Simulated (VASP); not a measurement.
# Cs2YInF6 (Fm-3m) in VASP: further runs, part 2 of 2

VASP 6.6.1.

## Step 3: Relaxation of cell and atoms, PBEsol

This run uses another cell than the first one, of 23.19 Å³/atom.

Input file INCAR:

```
  PREC = Accurate
  ENCUT = 600
  EDIFF = 1E-6
  ISMEAR = 0
  SIGMA = 0.01
  LREAL = False
  LASPH = True
  NELM = 60
  ALGO = Normal
  ISIF = 3
  LWAVE = False
  LCHARG = False
  GGA = PS
  IBRION = 2
  NSW = 80
  EDIFFG = -0.005
```

Input file KPOINTS:

```
regular mesh
0
Gamma
  5 5 5
```

Input file POSCAR:

```
Cs2YInF6
1.0
    0.0000000000      4.8766270000      4.8766270000
    4.8766270000      0.0000000000      4.8766270000
    4.8766270000      4.8766270000      0.0000000000
Cs Y In F
2 1 1 6
Direct
    0.7500000000      0.7500000000      0.7500000000
    0.2500000000      0.2500000000      0.2500000000
    0.0000000000      0.0000000000      0.0000000000
    0.5000000000      0.5000000000      0.5000000000
    0.7748440000      0.2251560000      0.2251560000
    0.2251560000      0.2251560000      0.7748440000
    0.2251560000      0.7748440000      0.7748440000
    0.2251560000      0.7748440000      0.2251560000
    0.7748440000      0.2251560000      0.7748440000
    0.7748440000      0.7748440000      0.2251560000
```

Potentials or basis: VASP PAW PBE potentials, release 64 (Cs_sv, Y_sv, In_d, F).

Command:

```bash
$ cat potpaw_PBE.64/Cs_sv/POTCAR potpaw_PBE.64/Y_sv/POTCAR potpaw_PBE.64/In_d/POTCAR potpaw_PBE.64/F/POTCAR > POTCAR
$ mpirun -np 1 vasp_std > vasp.out
```

OUTCAR:

```text
PREC = Accurate
   ENCUT = 600
   EDIFF = 1E-6
   ISMEAR = 0
   LREAL = False
   LASPH = True
   NELM = 60
   ISIF = 3
   GGA = PS
   IBRION = 2
   NSW = 80
   EDIFFG = -0.005

 ion  position               nearest neighbor table
   1  0.750  0.750  0.750-
   2  0.250  0.250  0.250-
   3  0.000  0.000  0.000-   5 2.20   6 2.20   7 2.20   8 2.20   9 2.20  10 2.20
   4  0.500  0.500  0.500-   5 2.68   6 2.68   7 2.68   8 2.68   9 2.68  10 2.68
   5  0.775  0.225  0.225-   3 2.20   4 2.68
   6  0.225  0.225  0.775-   3 2.20   4 2.68
   7  0.225  0.775  0.775-   3 2.20   4 2.68
   8  0.225  0.775  0.225-   3 2.20   4 2.68
   9  0.775  0.225  0.775-   3 2.20   4 2.68
  10  0.775  0.775  0.225-   3 2.20   4 2.68

  LATTYP: Found a face centered cubic cell.
 ALAT       =     9.7532540000

  Lattice vectors:

 A1 = (   0.0000000000,   4.8766270000,   4.8766270000)
 A2 = (   4.8766270000,   0.0000000000,   4.8766270000)
 A3 = (   4.8766270000,   4.8766270000,   0.0000000000)

Analysis of symmetry for initial positions (statically):
=====================================================================
 Subroutine PRICEL returns:
 Original cell was already a primitive cell.

 Routine SETGRP: Setting up the symmetry group for a
[... 159 lines left out ...]

--------------------------------------- Ionic step        1  -------------------------------------------

 number of electron      84.0000009 magnetization

 Free energy of the ion-electron system (eV)
  ---------------------------------------------------
  ext. energy  EPLUGINS =         0.00000000
  ---------------------------------------------------
  free energy    TOTEN  =       -53.98049997 eV

  energy without entropy =      -53.98049997  energy(sigma->0) =      -53.98049997

------------------------ aborting loop because EDIFF is reached ----------------------------------------

  FORCE on cell =-STRESS in cart. coord.  units (eV):
  Direction    XX          YY          ZZ          XY          YZ          ZX
  --------------------------------------------------------------------------------------
  -------------------------------------------------------------------------------------
  Total       -3.7488173     -3.7488173     -3.7488173      0.0000000      0.0000000     -0.0000000
  in kB      -25.8950195    -25.8950195    -25.8950195      0.0000000      0.0000000     -0.0000000
  external PRESSURE =     -25.8950195 kB  Pullay stress =       0.0000000 kB
[... 295 lines left out ...]
--------------------------------------- Ionic step        8  -------------------------------------------

 number of electron      84.0000012 magnetization

 Free energy of the ion-electron system (eV)
  ---------------------------------------------------
  ext. energy  EPLUGINS =         0.00000000
  ---------------------------------------------------
  free energy    TOTEN  =       -54.11512085 eV

  energy without entropy =      -54.11512085  energy(sigma->0) =      -54.11512085

 E-fermi :   1.1979     XC(G=0):  -8.8713

 val. band max:        1.1331557001   @ k =   0.4000   0.0000   0.0000
 cond. band min:       4.8724195029   @ k =   0.2000   0.2000   0.0000
 fundamental gap:      3.7392638028
 Fermi energy:         1.1979351283

 k-point     1 :       0.0000    0.0000    0.0000
  band No.  band energies     occupation
      1     -39.6440      2.00000
      2     -21.9241      2.00000
      3     -21.9241      2.00000
      4     -21.9241      2.00000
      5     -21.1084      2.00000
      6     -21.0201      2.00000
[... 556 lines left out ...]
  FREE ENERGIE OF THE ION-ELECTRON SYSTEM (eV)
  ---------------------------------------------------
  free  energy   TOTEN  =       -54.1151208542 eV

  energy  without entropy=      -54.1151208542  energy(sigma->0) =      -54.11512085

 reached required accuracy - stopping structural energy minimisation
```

OSZICAR:

```text
N       E                     dE             d eps       ncg     rms          rms(c)
DAV:   1     0.936398558545E+03    0.93640E+03   -0.43870E+04  1000   0.185E+03
DAV:   2     0.616358216471E+02   -0.87476E+03   -0.84410E+03  1226   0.434E+02
DAV:   3    -0.543612347655E+02   -0.11600E+03   -0.11482E+03  1084   0.170E+02
[... 80 lines left out ...]
DAV:   1    -0.541160251936E+02   -0.91594E-03   -0.23063E-02  1062   0.982E-01    0.279E-01
DAV:   2    -0.541152006928E+02    0.82450E-03   -0.31885E-03  1054   0.327E-01    0.795E-02
DAV:   3    -0.541151342823E+02    0.66410E-04   -0.23203E-04  1224   0.102E-01    0.435E-02
DAV:   4    -0.541151210307E+02    0.13252E-04   -0.10903E-04  1426   0.542E-02    0.440E-02
DAV:   5    -0.541151208542E+02    0.17649E-06   -0.78537E-06  1198   0.137E-02
   8 F= -.54115121E+02 E0= -.54115121E+02  d E =-.118852E-04
```

CONTCAR:

```text
Cs2YInF6
   1.00000000000000
     0.0000000000000000    4.7562291038846016    4.7562291038846016
     4.7562291038846016    0.0000000000000000    4.7562291038846016
     4.7562291038846016    4.7562291038846016   -0.0000000000000000
  Cs              Y               In              F
     2     1     1     6
Direct
     0.7500000000000000    0.7500000000000000    0.7500000000000000
     0.2500000000000000    0.2500000000000000    0.2500000000000000
     0.0000000000000000    1.0000000000000000    1.0000000000000000
     0.5000000000000000    0.5000000000000000    0.5000000000000000
     0.7731636288376084    0.2268363711623916    0.2268363711623916
     0.2268363711623916    0.2268363711623916    0.7731636288376084
     0.2268363711623916    0.7731636288376084    0.7731636288376084
     0.2268363711623916    0.7731636288376084    0.2268363711623916
     0.7731636288376084    0.2268363711623916    0.7731636288376084
     0.7731636288376084    0.7731636288376084    0.2268363711623916

  0.00000000E+00  0.00000000E+00  0.00000000E+00
  0.00000000E+00  0.00000000E+00  0.00000000E+00
  0.00000000E+00  0.00000000E+00  0.00000000E+00
  0.00000000E+00  0.00000000E+00  0.00000000E+00
  0.00000000E+00  0.00000000E+00  0.00000000E+00
  0.00000000E+00  0.00000000E+00  0.00000000E+00
  0.00000000E+00  0.00000000E+00  0.00000000E+00
  0.00000000E+00  0.00000000E+00  0.00000000E+00
  0.00000000E+00  0.00000000E+00  0.00000000E+00
  0.00000000E+00  0.00000000E+00  0.00000000E+00
```

Wall time 10 min (1 thread of Intel Xeon 6975P-C (Granite Rapids), shared host); peak memory 0.58 GiB.

Results:

* Free energy: -54.1151 eV
* Relaxed volume: 21.52 Å³/atom
* Relaxed cell: a = 6.726 Å, b = 6.726 Å, c = 6.726 Å, α = 60.00°, β = 60.00°, γ = 60.00°
* Space group after relaxing (to 0.1 Å): Fm-3m (No. 225)
* Energy gained by relaxing: 13.5 meV/atom
* Ionic steps: 8
* Pressure after relaxing: 0.0 GPa
* Band gap on the k mesh: 3.74 eV (least direct gap 3.97 eV)

The path:
| step | energy change (eV) | largest force (eV/Å) | pressure (GPa) | volume (Å³) |
| --- | --- | --- | --- | --- |
| 1 | 0.0000 | 0.2496 | -2.59 | 231.95 |
| 2 | -0.1071 | 0.3061 | -0.08 | 219.59 |
| 3 | -0.1076 | 0.2679 | -0.26 | 220.34 |
| 4 | -0.1254 | 0.1598 | -0.15 | 218.01 |
| 5 | -0.1346 | 0.0013 | 0.05 | 214.66 |
| 6 | -0.1346 | 0.0077 | 0.04 | 214.85 |
| 7 | -0.1346 | 0.0127 | 0.03 | 214.96 |
| 8 | -0.1346 | 0.0016 | -0.02 | 215.19 |

Final structure:
```
Cs Y In F
1.0
     0.00000    4.75623    4.75623
     4.75623    0.00000    4.75623
     4.75623    4.75623    0.00000
Cs Y In F
2 1 1 6
Direct
  0.75000 0.75000 0.75000
  0.25000 0.25000 0.25000
  0.00000 0.00000 0.00000
  0.50000 0.50000 0.50000
  0.77316 0.22684 0.22684
  0.22684 0.22684 0.77316
  0.22684 0.77316 0.77316
  0.22684 0.77316 0.22684
  0.77316 0.22684 0.77316
  0.77316 0.77316 0.22684
```

Caveat: the PAW data sets were made with another functional, which shifts forces and pressure a little; spin-orbit coupling is left out, which moves the levels of the heavy elements; an odd mesh through Γ misses points on the zone boundary, where band edges can lie.
